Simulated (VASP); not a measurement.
# Band gap of CdMoO4: cutoff, mesh and cell, part 2 of 2

How far does the LDA gap of CdMoO4 depend on cutoff, mesh and cell? The starting structure is a measured crystal structure from the Crystallography Open Database. The atoms were first relaxed with LDA in that cell, in a run that isn't shown, and the relaxed structure is the one below.

VASP 6.6.1.

Results so far: reference 2.255 eV; cell and atoms relaxed by LDA 2.247 eV.

## Step 4: Bands with no band path

Level of this step: LDA; plane waves and PAW (Cd, Mo_sv, O) (VASP).

Against step 2 the input has no band path (also changed: NBANDS).

Contents of INCAR:

```
SYSTEM = CdMoO4
PREC = Accurate
ENCUT = 460
EDIFF = 1E-06
NELM = 100
ISMEAR = 0
SIGMA = 0.03
LREAL = .FALSE.
ALGO = Normal
GGA = CA
NBANDS = 62
LASPH = .TRUE.
LORBIT = 11
LWAVE = .FALSE.
LCHARG = .FALSE.
KPAR = 16
```

Contents of POSCAR:

```
CdMoO4
1.0
   -2.5780000000      2.5780000000      5.5980000000
    2.5780000000     -2.5780000000      5.5980000000
    2.5780000000      2.5780000000     -5.5980000000
Cd Mo O
2 2 8
Direct
    0.0000000000      0.0000000000      0.0000000000
    0.7500000000      0.2500000000      0.5000000000
    0.5000000000      0.5000000000      0.0000000000
    0.2500000000      0.7500000000      0.5000000000
    0.5802251105      0.9948166483      0.9014101060
    0.4288150045      0.8302251105      0.0854084621
    0.0934065423      0.6788150045      0.0985898940
    0.7448166483      0.3434065423      0.9145915379
    0.1697748895      0.2551833517      0.5985898940
    0.3211849955      0.4197748895      0.4145915379
    0.6565934577      0.5711849955      0.4014101060
    0.0051833517      0.9065934577      0.5854084621
```

Contents of KPOINTS:

```
Automatic mesh
0
Gamma
6 6 6
0 0 0
```

Potentials, in the order of the species: Cd, Mo_sv and O (LDA family, release 64).

The run is started by

```bash
mpirun -np 16 vasp_std
```

The program printed:

```text
[... set-up lines as in an earlier step ...]
 entering main loop
       N       E                     dE             d eps       ncg     rms          rms(c)
DAV:   1     0.948815613017E+03    0.94882E+03   -0.54491E+04  4680   0.149E+03
DAV:   2    -0.425359995710E+02   -0.99135E+03   -0.95014E+03  4922   0.445E+02
DAV:   3    -0.113196850683E+03   -0.70661E+02   -0.69973E+02  4928   0.125E+02
DAV:   4    -0.114425597148E+03   -0.12287E+01   -0.12230E+01  5296   0.167E+01
[...]
DAV:  13    -0.937133920874E+02    0.13651E-04   -0.15908E-04  5242   0.110E-01    0.617E-02
DAV:  14    -0.937133855765E+02    0.65109E-05   -0.41315E-05  4550   0.568E-02    0.128E-02
DAV:  15    -0.937133851798E+02    0.39666E-06   -0.14346E-06  2836   0.842E-03
   1 F= -.93713385E+02 E0= -.93713385E+02  d E =-.552994E-40
```

The job ended after 30 s (16 MPI ranks of Intel Xeon Platinum 8488C (Sapphire Rapids), shared host; peak memory 6.9 GiB; 7.8 min of CPU time).

From OUTCAR (step 4):

```text
  Total       -5.2127595     -5.2127595     -5.9276289     -0.0000000      0.0000000      0.0000000
  in kB      -56.1202446    -56.1202446    -63.8164845     -0.0000002      0.0000000      0.0000000
  external PRESSURE =     -58.6856579 kB  Pullay stress =       0.0000000 kB

 POSITION                                       TOTAL-FORCE (eV/Angst)
 -----------------------------------------------------------------------------------
      0.00000      0.00000      0.00000        -0.000000      0.000000     -0.000000
     -0.00000      2.57800      2.79900        -0.000000      0.000000     -0.000000
      0.00000      0.00000      5.59800        -0.000000      0.000000      0.000000
      2.57800     -0.00000      2.79900        -0.000000      0.000000      0.000000
      3.39265      1.25502      3.77099         0.000954      0.001457      0.001839
      1.25502     -0.81465      6.56999         0.001457     -0.000954      0.001839
      1.76335     -1.25502      3.77099        -0.000954     -0.001457      0.001839
      1.32298      3.39265      0.97199        -0.001457      0.000954      0.001839
      1.76335      1.32298     -0.97199        -0.000954     -0.001457     -0.001839
      1.32298      0.81465      1.82701        -0.001457      0.000954     -0.001839
      0.81465      1.25502      4.62601         0.000954      0.001457     -0.001839
      3.83302     -0.81465      1.82701         0.001457     -0.000954     -0.001839
 -----------------------------------------------------------------------------------
    total drift:                                0.000000      0.000000      0.000000

  FREE ENERGIE OF THE ION-ELECTRON SYSTEM (eV)
  ---------------------------------------------------
  free  energy   TOTEN  =       -93.7133851798 eV

  energy  without entropy=      -93.7133851798  energy(sigma->0) =      -93.71338518

[... 1 part as in an earlier step ...]

[... 2 further parts left out ...]
[key lines of the parts left out:]
E-fermi :   2.4676
```

With no band path the gap is 2.271 eV, +0.016 eV from the reference, read on the mesh alone.

## Step 5: Bands with a cutoff of 640 eV

Against step 2 the input has ENCUT = 640.

INCAR: that of step 4 with these lines changed.

```diff
@@ -2,3 +2,3 @@
 PREC = Accurate
-ENCUT = 460
+ENCUT = 640
 EDIFF = 1E-06
@@ -10,3 +10,3 @@
 GGA = CA
-NBANDS = 62
+NBANDS = 78
 LASPH = .TRUE.
```

POSCAR is that of step 4.

KPOINTS is that of step 4.

Contents of KPOINTS_OPT:

```
Line mode
8
Line-mode
Reciprocal
  0.00000000   0.00000000   0.00000000 GAMMA
  0.00000000   0.00000000   0.50000000 X

  0.00000000   0.00000000   0.50000000 X
 -0.10604008   0.10604008   0.50000000 Y

 -0.10604008   0.10604008   0.50000000 Y
 -0.30302004   0.30302004   0.30302004 S

 -0.30302004   0.30302004   0.30302004 S
  0.00000000   0.00000000   0.00000000 GAMMA

  0.00000000   0.00000000   0.00000000 GAMMA
  0.50000000   0.50000000  -0.50000000 Z

  0.50000000   0.50000000  -0.50000000 Z
  0.30302004   0.69697996  -0.30302004 S1

  0.30302004   0.69697996  -0.30302004 S1
  0.00000000   0.50000000   0.00000000 N

  0.00000000   0.50000000   0.00000000 N
  0.25000000   0.25000000   0.25000000 P

  0.25000000   0.25000000   0.25000000 P
  0.50000000   0.50000000  -0.10604008 Y1

  0.50000000   0.50000000  -0.10604008 Y1
  0.50000000   0.50000000  -0.50000000 Z

  0.00000000   0.00000000   0.50000000 X
  0.25000000   0.25000000   0.25000000 P
```

The run is started by

```bash
mpirun -np 16 vasp_std
```

The program printed:

```text
[... set-up lines as in an earlier step ...]
 entering main loop
       N       E                     dE             d eps       ncg     rms          rms(c)
DAV:   1     0.110638964245E+04    0.11064E+04   -0.62024E+04  5736   0.153E+03
DAV:   2    -0.366318987951E+02   -0.11430E+04   -0.10681E+04  6088   0.423E+02
DAV:   3    -0.113659938194E+03   -0.77028E+02   -0.75960E+02  6320   0.123E+02
DAV:   4    -0.114473601307E+03   -0.81366E+00   -0.81271E+00  6090   0.137E+01
[...]
DAV:  12    -0.937219582779E+02   -0.81768E-05   -0.13384E-04  6434   0.588E-02    0.873E-02
DAV:  13    -0.937219507740E+02    0.75038E-05   -0.23482E-05  6050   0.322E-02    0.130E-02
DAV:  14    -0.937219501618E+02    0.61218E-06   -0.25401E-06  4880   0.102E-02
   1 F= -.93721950E+02 E0= -.93721950E+02  d E =-.261509E-56
 Start KPOINTS_OPT (optional k-point list driver)
k-point batch [1-36\88]
       N       E                     dE             ncg
DAV:   1     0.858782166726E+04   -0.61400E+05     5720
DAV:   2    -0.312401286320E+05   -0.39828E+05     6098
DAV:   3    -0.338146343159E+05   -0.25745E+04     6388
DAV:   4    -0.338425409916E+05   -0.27907E+02     6120
DAV:   5    -0.338426716890E+05   -0.13070E+00     6280
DAV:   6    -0.338426732384E+05   -0.15495E-02     6156
DAV:   7    -0.338426732731E+05   -0.34649E-04     5356
DAV:   8    -0.338426732743E+05   -0.11781E-05     4478
DAV:   9    -0.338426732743E+05   -0.55268E-07     3496
[...]
k-point batch [73-88\88]
       N       E                     dE             ncg
DAV:   1     0.601840056121E+05   -0.39541E+05     2560
DAV:   2     0.424612677334E+05   -0.17723E+05     2728
DAV:   3     0.413176676338E+05   -0.11436E+04     2812
DAV:   4     0.413052117467E+05   -0.12456E+02     2760
DAV:   5     0.413051546663E+05   -0.57080E-01     2760
DAV:   6     0.413051540007E+05   -0.66566E-03     2778
DAV:   7     0.413051539859E+05   -0.14759E-04     2336
DAV:   8     0.413051539854E+05   -0.50709E-06     2034
```

Elapsed: 2.3 min, on 16 MPI ranks; peak memory 15 GiB; 36 min of CPU time.

Parts of OUTCAR (step 5):

```text
  Total       -4.7144810     -4.7144810     -5.4123472     -0.0000000      0.0000000     -0.0000000
  in kB      -50.7558099    -50.7558099    -58.2689936     -0.0000003      0.0000000     -0.0000000
  external PRESSURE =     -53.2602044 kB  Pullay stress =       0.0000000 kB

 POSITION                                       TOTAL-FORCE (eV/Angst)
 -----------------------------------------------------------------------------------
      0.00000      0.00000      0.00000         0.000000      0.000000      0.000000
     -0.00000      2.57800      2.79900         0.000000      0.000000      0.000000
      0.00000      0.00000      5.59800         0.000000      0.000000      0.000000
      2.57800     -0.00000      2.79900         0.000000      0.000000      0.000000
      3.39265      1.25502      3.77099        -0.002054     -0.001208     -0.002798
      1.25502     -0.81465      6.56999        -0.001208      0.002054     -0.002798
      1.76335     -1.25502      3.77099         0.002054      0.001208     -0.002798
      1.32298      3.39265      0.97199         0.001208     -0.002054     -0.002798
      1.76335      1.32298     -0.97199         0.002054      0.001208      0.002798
      1.32298      0.81465      1.82701         0.001208     -0.002054      0.002798
      0.81465      1.25502      4.62601        -0.002054     -0.001208      0.002798
      3.83302     -0.81465      1.82701        -0.001208      0.002054      0.002798
 -----------------------------------------------------------------------------------
    total drift:                                0.000000      0.000000      0.000000

  FREE ENERGIE OF THE ION-ELECTRON SYSTEM (eV)
  ---------------------------------------------------
  free  energy   TOTEN  =       -93.7219501618 eV

  energy  without entropy=      -93.7219501618  energy(sigma->0) =      -93.72195016

[... 1 part as in an earlier step ...]

[... 2 further parts left out ...]
[key lines of the parts left out:]
E-fermi :   2.5210
```

With a cutoff of 640 eV the gap is 2.256 eV, +0.001 eV from the reference.

## Step 6: Bands with an 8×8×8 mesh

Against step 2 the input has an 8×8×8 mesh.

INCAR: that of step 5 with these lines changed.

```diff
@@ -2,3 +2,3 @@
 PREC = Accurate
-ENCUT = 640
+ENCUT = 460
 EDIFF = 1E-06
```

POSCAR is that of step 5.

Contents of KPOINTS:

```
Automatic mesh
0
Gamma
8 8 8
0 0 0
```

KPOINTS_OPT is that of step 5.

The run is started by

```bash
mpirun -np 16 vasp_std
```

The program printed:

```text
[... set-up lines as in an earlier step ...]
 entering main loop
       N       E                     dE             d eps       ncg     rms          rms(c)
DAV:   1     0.907833026956E+03    0.90783E+03   -0.52226E+04 12544   0.119E+03
DAV:   2    -0.561592410610E+02   -0.96399E+03   -0.90910E+03 13236   0.372E+02
DAV:   3    -0.113937208781E+03   -0.57778E+02   -0.57085E+02 13814   0.101E+02
DAV:   4    -0.114441649281E+03   -0.50444E+00   -0.50399E+00 13216   0.103E+01
[...]
DAV:  12    -0.937137738943E+02   -0.75665E-05   -0.11743E-04 13758   0.539E-02    0.786E-02
DAV:  13    -0.937137674910E+02    0.64033E-05   -0.20812E-05 13200   0.310E-02    0.126E-02
DAV:  14    -0.937137668382E+02    0.65273E-06   -0.22478E-06 10532   0.100E-02
   1 F= -.93713767E+02 E0= -.93713767E+02  d E =-.142538E-13
 Start KPOINTS_OPT (optional k-point list driver)
k-point batch [1-78\88]
       N       E                     dE             ncg
DAV:   1     0.428288745879E+04   -0.14406E+06    12640
DAV:   2    -0.689875509858E+05   -0.73270E+05    13292
DAV:   3    -0.732686690394E+05   -0.42811E+04    13824
DAV:   4    -0.733068170311E+05   -0.38148E+02    13336
DAV:   5    -0.733069984368E+05   -0.18141E+00    13382
DAV:   6    -0.733070004997E+05   -0.20629E-02    13424
DAV:   7    -0.733070005423E+05   -0.42523E-04    10714
DAV:   8    -0.733070005438E+05   -0.14815E-05     9536
DAV:   9    -0.733070005439E+05   -0.12283E-06     7528
k-point batch [79-88\88]
       N       E                     dE             ncg
DAV:   1     0.133075522795E+06   -0.23818E+05     1640
DAV:   2     0.123759686763E+06   -0.93158E+04     1700
DAV:   3     0.123212292934E+06   -0.54739E+03     1760
DAV:   4     0.123207413094E+06   -0.48798E+01     1728
DAV:   5     0.123207390387E+06   -0.22707E-01     1722
DAV:   6     0.123207390132E+06   -0.25502E-03     1736
DAV:   7     0.123207390126E+06   -0.52437E-05     1360
DAV:   8     0.123207390126E+06   -0.19184E-06     1256
```

Elapsed: 94 s, on 16 MPI ranks; peak memory 17 GiB; 25 min of CPU time.

Parts of OUTCAR (step 6):

```text
  Total       -5.2003615     -5.2003615     -5.9148367     -0.0000000      0.0000000     -0.0000000
  in kB      -55.9867687    -55.9867687    -63.6787642     -0.0000000      0.0000000     -0.0000000
  external PRESSURE =     -58.5507672 kB  Pullay stress =       0.0000000 kB

 POSITION                                       TOTAL-FORCE (eV/Angst)
 -----------------------------------------------------------------------------------
      0.00000      0.00000      0.00000         0.000000     -0.000000     -0.000000
     -0.00000      2.57800      2.79900         0.000000     -0.000000     -0.000000
      0.00000      0.00000      5.59800         0.000000     -0.000000     -0.000000
      2.57800     -0.00000      2.79900         0.000000     -0.000000     -0.000000
      3.39265      1.25502      3.77099         0.001014      0.001678      0.001955
      1.25502     -0.81465      6.56999         0.001678     -0.001014      0.001955
      1.76335     -1.25502      3.77099        -0.001014     -0.001678      0.001955
      1.32298      3.39265      0.97199        -0.001678      0.001014      0.001955
      1.76335      1.32298     -0.97199        -0.001014     -0.001678     -0.001955
      1.32298      0.81465      1.82701        -0.001678      0.001014     -0.001955
      0.81465      1.25502      4.62601         0.001014      0.001678     -0.001955
      3.83302     -0.81465      1.82701         0.001678     -0.001014     -0.001955
 -----------------------------------------------------------------------------------
    total drift:                                0.000000      0.000000      0.000000

  FREE ENERGIE OF THE ION-ELECTRON SYSTEM (eV)
  ---------------------------------------------------
  free  energy   TOTEN  =       -93.7137668382 eV

  energy  without entropy=      -93.7137668382  energy(sigma->0) =      -93.71376684

[... 1 part as in an earlier step ...]

[... 2 further parts left out ...]
[key lines of the parts left out:]
E-fermi :   2.3422
```

With an 8×8×8 mesh the gap is 2.251 eV, -0.005 eV from the reference.

## Step 7: Comparison

```csv
run,gap (eV),change (eV),core minutes
reference,2.255,-,18.4
cell and atoms relaxed by LDA,2.247,-0.008,18.1
no band path,2.271,0.016,8.0
a cutoff of 640 eV,2.256,0.001,36.5
an 8×8×8 mesh,2.251,-0.005,25.1
```

Core minutes are wall time times ranks of the run shown, on a shared host.

## Step 8: Results

```json
{
 "reference gap": "2.255 eV",
 "gap with cell and atoms relaxed by LDA": "2.247 eV",
 "gap with no band path": "2.271 eV",
 "gap with a cutoff of 640 eV": "2.256 eV",
 "gap with an 8×8×8 mesh": "2.251 eV"
}
```

What this shows: Among the runs that read a gap along the path, the one with cell and atoms relaxed by LDA moves it most, by -0.008 eV. On finer settings it changes by +0.001 eV with a cutoff of 640 eV and -0.005 eV with an 8×8×8 mesh. Read on the mesh alone, without a band path, the gap comes out +0.016 eV from the reference: such a gap is an upper bound, and here at least one band edge lies off the mesh points. The functional's own error isn't tested here. Further runs on this material are not shown.

[Lines on the potential files, build, host, timing and source positions are cut from VASP's logs without a mark.]

[Logs are printed without paths, hosts, clocks, repeated set-up lines and the standing remarks that a program may print on its own settings, such as how far it seeks lower states.]

[Hosts, paths, dates, database ids (printed as entryN), source tags and the programs' standing remarks are cut or masked in the printed files.]
